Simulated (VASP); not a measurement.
# SiSnPd5 (P4/mmm) in VASP: a series of runs

Runs on SiSnPd5. Level: PBEsol. Tasks: single point.

Program: VASP 6.6.1. These are calculated values, not measurements. Logs are shortened: lines on timing, memory, paths and dates and some standing lists are left out, and cuts for length are marked.

## (1) The cell of the first run

Symmetry: P4/mmm, No. 123, tetragonal system. The conventional cell has a = 3.952 Å, b = 3.952 Å, c = 6.888 Å, α = 90.00°, β = 90.00°, γ = 90.00°. Within 3.2 Å of Si (site symmetry 4/mmm) lie 8 Pd at 2.43 Å. Within 3.7 Å of Sn (site symmetry 4/mmm) lie 12 Pd at 2.79 to 2.83 Å. Within 3.7 Å of Pd (site symmetry 4/mmm) lie 4 Sn at 2.79 Å and 8 Pd at 2.83 Å and 2 Si at 3.44 Å. Pd (site symmetry 2mm) has 2 Si at 2.43 Å and 7 Pd at 2.79 to 2.83 Å and 2 Sn at 2.83 Å within 3.2 Å.

## (2) Single point, PBEsol

File INCAR:

```
ALGO = Fast ; EDIFF = 1E-7
ENCUT = 520 ; GGA = PS
ISIF = 2 ; ISMEAR = 0
LASPH = True ; LCHARG = False
LREAL = False ; LWAVE = False
NBANDS = 43 ; NELM = 80
PREC = Accurate ; SIGMA = 0.1
```

File KPOINTS:

```
k-points
0
Gamma
  10 10 6
```

File POSCAR:

```
SiSnPd5
1.0
    3.9515656220      0.0000000000      0.0000000000
    0.0000000000      3.9515656220      0.0000000000
    0.0000000000      0.0000000000      6.8883543616
Si Sn Pd
1 1 5
Direct
    0.0000000000      0.0000000000      0.5000000000
    0.5000000000      0.5000000000      0.0000000000
    0.0000000000      0.0000000000      0.0000000000
    0.5000000000      0.0000000000      0.7049997818
    0.0000000000      0.5000000000      0.7049997818
    0.5000000000      0.0000000000      0.2950002182
    0.0000000000      0.5000000000      0.2950002182
```

Potentials or basis: VASP PAW PBE potentials, release 64 (Si, Sn_d, Pd).

Run with:

```sh
$ cat potpaw_PBE.64/Si/POTCAR potpaw_PBE.64/Sn_d/POTCAR potpaw_PBE.64/Pd/POTCAR > POTCAR
$ mpirun -np 1 vasp_std > vasp.out
```

OUTCAR:

```text
EDIFF = 1E-7
   ENCUT = 520
   GGA = PS
   ISIF = 2
   ISMEAR = 0
   LASPH = True
   LREAL = False
   NELM = 80
   PREC = Accurate

 ion  position               nearest neighbor table
   1  0.000  0.000  0.500-   4 2.43   5 2.43   6 2.43   7 2.43   5 2.43   7 2.43   4 2.43   6 2.43

   2  0.500  0.500  0.000-   3 2.79   3 2.79   3 2.79   3 2.79   7 2.83   4 2.83   4 2.83   6 2.83
                             5 2.83   5 2.83   7 2.83   6 2.83
   3  0.000  0.000  0.000-   2 2.79   2 2.79   2 2.79   2 2.79   7 2.83   4 2.83   5 2.83   7 2.83
                             5 2.83   4 2.83   6 2.83   6 2.83
   4  0.500  0.000  0.705-   1 2.43   1 2.43   5 2.79   5 2.79   5 2.79   5 2.79   6 2.82   3 2.83
                             3 2.83   2 2.83   2 2.83
   5  0.000  0.500  0.705-   1 2.43   1 2.43   4 2.79   4 2.79   4 2.79   4 2.79   7 2.82   3 2.83
                             2 2.83   2 2.83   3 2.83
   6  0.500  0.000  0.295-   1 2.43   1 2.43   7 2.79   7 2.79   7 2.79   7 2.79   4 2.82   3 2.83
                             3 2.83   2 2.83   2 2.83
   7  0.000  0.500  0.295-   1 2.43   1 2.43   6 2.79   6 2.79   6 2.79   6 2.79   5 2.82   3 2.83
                             2 2.83   2 2.83   3 2.83

  LATTYP: Found a simple tetragonal cell.
 ALAT       =     3.9515656220
 C/A-ratio  =     1.7431962469

  Lattice vectors:

 A1 = (   3.9515656220,   0.0000000000,   0.0000000000)
 A2 = (   0.0000000000,   3.9515656220,   0.0000000000)
 A3 = (   0.0000000000,   0.0000000000,   6.8883543616)

Analysis of symmetry for initial positions (statically):
=====================================================================
 Subroutine PRICEL returns:
 Original cell was already a primitive cell.

 Routine SETGRP: Setting up the symmetry group for a
 simple tetragonal supercell.

 Subroutine GETGRP returns: Found 16 space group operations
 (whereof 16 operations were pure point group operations)
 out of a pool of 16 trial point group operations.

The static configuration has the point symmetry D_4h.

Analysis of symmetry for dynamics (positions and initial velocities):
=====================================================================
 Subroutine PRICEL returns:
 Original cell was already a primitive cell.

 Routine SETGRP: Setting up the symmetry group for a
 simple tetragonal supercell.

 Subroutine GETGRP returns: Found 16 space group operations
 (whereof 16 operations were pure point group operations)
 out of a pool of 16 trial point group operations.

The dynamic configuration has the point symmetry D_4h.

 Subroutine INISYM returns: Found 16 space group operations
 (whereof 16 operations are pure point group operations),
 and found     1 'primitive' translations

[... 107 lines left out ...]
   NSW    =      0    number of steps for IOM
   IBRION =     -1    ionic relax: 0-MD 1-quasi-New 2-CG
   NFREE  =      0    steps in history (QN), initial steepest desc. (CG)
   ISIF   =      2    stress and relaxation
   ISYM   =      2    0-nonsym 1-usesym 2-fastsym
   POTIM  = 0.5000    time-step for ionic-motion
   TEBEG  =    0.0;   TEEND  =   0.0 temperature during run
   PSTRESS=    0.0 pullay stress
   NELECT =      68.0000    total number of electrons
   NUPDOWN=      -1.0000    fix difference up-down
   EMIN   =  10.00;   EMAX   =-10.00  energy-range for DOS
   EFERMI =   0.00;   METHOD = LEGACY
   ISMEAR =     0;   SIGMA  =   0.10  broadening in eV -4-tet -1-fermi 0-gaus
   EFERMI_NEDOS =   21; number of points for ismear=-14 and -15
   IALGO  =     68    algorithm
   IMIX   =      4    mixing-type and parameters
     AMIX     =   0.40;   BMIX     =  1.00
     AMIX_MAG =   1.60;   BMIX_MAG =  1.00
  volume/ion in A,a.u.               =      15.37       103.69
  Fermi-wavevector in a.u.,A,eV,Ry     =   1.405055  2.655168 26.860325  1.974178
  Thomas-Fermi vector in A             =   2.527554
   LORBIT       =      0    0 simple, 1 ext, 2 COOP (PROOUT), +10 PAW based schemes
   GGA     = PS    functional components
   LHFCALC =     F    Hartree Fock is set to
   AEXX    =    0.0000 exact exchange contribution
   IVDW    =     0    specifies the selected vdW correction
   LEPSILON=     F    determine dielectric tensor
   LRPA    =     F    only Hartree local field effects (RPA)
 non-spin polarized calculation
 RMM-DIIS sequential band-by-band and
 Gauss-broadening in eV      SIGMA  =   0.10
  energy-cutoff  :      520.00
  volume of cell :      107.56
 maximum number of plane-waves:      2937
 NGX is ok and might be reduce to    30
   NGX = 15   NGY = 15   NGZ = 25

 number of electron      67.9999999 magnetization

 Free energy of the ion-electron system (eV)
  ---------------------------------------------------
  ext. energy  EPLUGINS =         0.00000000
  ---------------------------------------------------
  free energy    TOTEN  =       -44.35563738 eV

  energy without entropy =      -44.35159256  energy(sigma->0) =      -44.35361497

 E-fermi :  10.3830     XC(G=0): -12.7953

 val. band max:       10.3622319237   @ k =   0.5000   0.5000   0.3333
 cond. band min:      10.4132877998   @ k =   0.5000   0.5000   0.1667
 fundamental gap:      0.0510558761
 Fermi energy:        10.3830386107

 k-point     1 :       0.0000    0.0000    0.0000
  band No.  band energies     occupation
      1     -11.0553      2.00000
      2     -11.0484      2.00000
      3     -11.0238      2.00000
      4     -11.0233      2.00000
      5     -11.0233      2.00000
      6      -0.2614      2.00000
[... 1093 lines left out ...]
     42      17.2833      0.00000
     43      17.7943      0.00000

 [... further k-points ...]
[... 5 lines left out ...]
  --------------------------------------------------------------------------------------
  -------------------------------------------------------------------------------------
  Total        0.0718317      0.0718317      0.0240730      0.0000000      0.0000000      0.0000000
  in kB        1.0699736      1.0699736      0.3585813      0.0000000      0.0000000      0.0000000
  external PRESSURE =       0.8328428 kB  Pullay stress =       0.0000000 kB

 VOLUME and BASIS-vectors are now :
 -----------------------------------------------------------------------------
  energy-cutoff  :      520.00
  volume of cell :      107.56
      direct lattice vectors                 reciprocal lattice vectors
     3.951565622  0.000000000  0.000000000     0.253064252  0.000000000  0.000000000
     0.000000000  3.951565622  0.000000000     0.000000000  0.253064252  0.000000000
     0.000000000  0.000000000  6.888354362     0.000000000  0.000000000  0.145172555

 POSITION                                       TOTAL-FORCE (eV/Angst)
 -----------------------------------------------------------------------------------
      0.00000      0.00000      3.44418        -0.000000     -0.000000      0.000000
      1.97578      1.97578      0.00000        -0.000000     -0.000000      0.000000
      0.00000      0.00000      0.00000        -0.000000     -0.000000      0.000000
      1.97578      0.00000      4.85629         0.000000     -0.000000      0.011499
      0.00000      1.97578      4.85629        -0.000000     -0.000000      0.011499
      1.97578      0.00000      2.03207        -0.000000      0.000000     -0.011499
      0.00000      1.97578      2.03207        -0.000000      0.000000     -0.011499
 -----------------------------------------------------------------------------------
    total drift:                                0.000000      0.000000      0.000000

  FREE ENERGIE OF THE ION-ELECTRON SYSTEM (eV)
  ---------------------------------------------------
  free  energy   TOTEN  =       -44.3556373818 eV

  energy  without entropy=      -44.3515925555  energy(sigma->0) =      -44.35361497
```

OSZICAR:

```text
N       E                     dE             d eps       ncg     rms          rms(c)
DAV:   1     0.635493185320E+03    0.63549E+03   -0.31997E+04  7535   0.192E+03
DAV:   2     0.231300888137E+02   -0.61236E+03   -0.58363E+03  7648   0.511E+02
DAV:   3    -0.436307242327E+02   -0.66761E+02   -0.63376E+02  7656   0.138E+02
DAV:   4    -0.463794358923E+02   -0.27487E+01   -0.27243E+01  8402   0.297E+01
DAV:   5    -0.464560198240E+02   -0.76584E-01   -0.76523E-01  9214   0.509E+00    0.190E+01
RMM:   6    -0.445614178915E+02    0.18946E+01   -0.81133E+00  7615   0.144E+01    0.744E+00
RMM:   7    -0.443932484346E+02    0.16817E+00   -0.51159E-01  9717   0.434E+00    0.416E+00
RMM:   8    -0.443637043642E+02    0.29544E-01   -0.15882E-01  9476   0.178E+00    0.100E+00
RMM:   9    -0.443558566591E+02    0.78477E-02   -0.47957E-02  9901   0.118E+00    0.387E-01
RMM:  10    -0.443555354061E+02    0.32125E-03   -0.99424E-03 11067   0.534E-01    0.287E-01
RMM:  11    -0.443555691314E+02   -0.33725E-04   -0.30841E-03  9891   0.359E-01    0.723E-02
RMM:  12    -0.443556065481E+02   -0.37417E-04   -0.12625E-03 11217   0.178E-01    0.399E-02
RMM:  13    -0.443556352546E+02   -0.28707E-04   -0.33181E-04 11974   0.808E-02    0.183E-02
RMM:  14    -0.443556370345E+02   -0.17799E-05   -0.51950E-05 11000   0.305E-02    0.107E-02
RMM:  15    -0.443556374129E+02   -0.37835E-06   -0.10344E-05  8509   0.189E-02    0.321E-03
RMM:  16    -0.443556372999E+02    0.11301E-06   -0.22600E-06 11828   0.700E-03    0.197E-03
RMM:  17    -0.443556373818E+02   -0.81910E-07   -0.28206E-07  6054   0.255E-03
   1 F= -.44355637E+02 E0= -.44353615E+02  d E =-.404483E-02
```

stdout:

```text
POSCAR found type information on POSCAR SiSnPd
 POSCAR found :  3 types and       7 ions
 scaLAPACK will be used
 -----------------------------------------------------------------------------
|                                                                             |
|                                                                             |
|     You enforced a specific xc type in the INCAR file but a different       |
|     I HOPE YOU KNOW WHAT YOU ARE DOING!                                     |
|                                                                             |
 -----------------------------------------------------------------------------

 LDA part: xc-table for (Slater+PW92), standard interpolation
 POSCAR, INCAR and KPOINTS ok, starting setup
 FFT: planning ... GRIDC
 FFT: planning ... GRID_SOFT
 FFT: planning ... GRID
 WAVECAR not read
 entering main loop
WARNING in EDDRMM: call to ZHEGV failed, returncode =   8  4     41
 num prob WARNING in EDDRMM: call to ZHEGV failed, returncode =   8  4     38
 num prob  num prob WARNING in EDDRMM: call to ZHEGV failed, returncode =   6  3     41
 num prob  num prob  num prob  num prob RMM:  17    -0.443556373818E+02   -0.81910E-07   -0.28206E-07  6054   0.255E-03
```

It took 8.2 min on 1 thread of AMD EPYC 7R43 (Zen 3), shared host; peak memory 0.41 GiB.

Results:

| Item | Value |
| --- | --- |
| Free energy | -44.3556 eV |
| Pressure | 0.1 GPa |
| Largest force | 0.011 eV/Å |
| Band gap on the k mesh | zero (bands 34 and 35 overlap by 2.34 eV) |

Forces on the atoms (eV/Å):
```
Si   0.000  0.000  0.000
Sn   0.000  0.000  0.000
Pd   0.000  0.000  0.000
Pd   0.000  0.000  0.011
Pd   0.000  0.000  0.011
Pd   0.000  0.000 -0.011
Pd   0.000  0.000 -0.011
```

Caveat: the PAW data sets were made with another functional, which shifts forces and pressure a little; spin-orbit coupling is left out, which moves the levels of the heavy elements.

(Part 1 of 2 ends here.)

The gap in the log of VASP goes by the Fermi energy; the results here count the filled bands.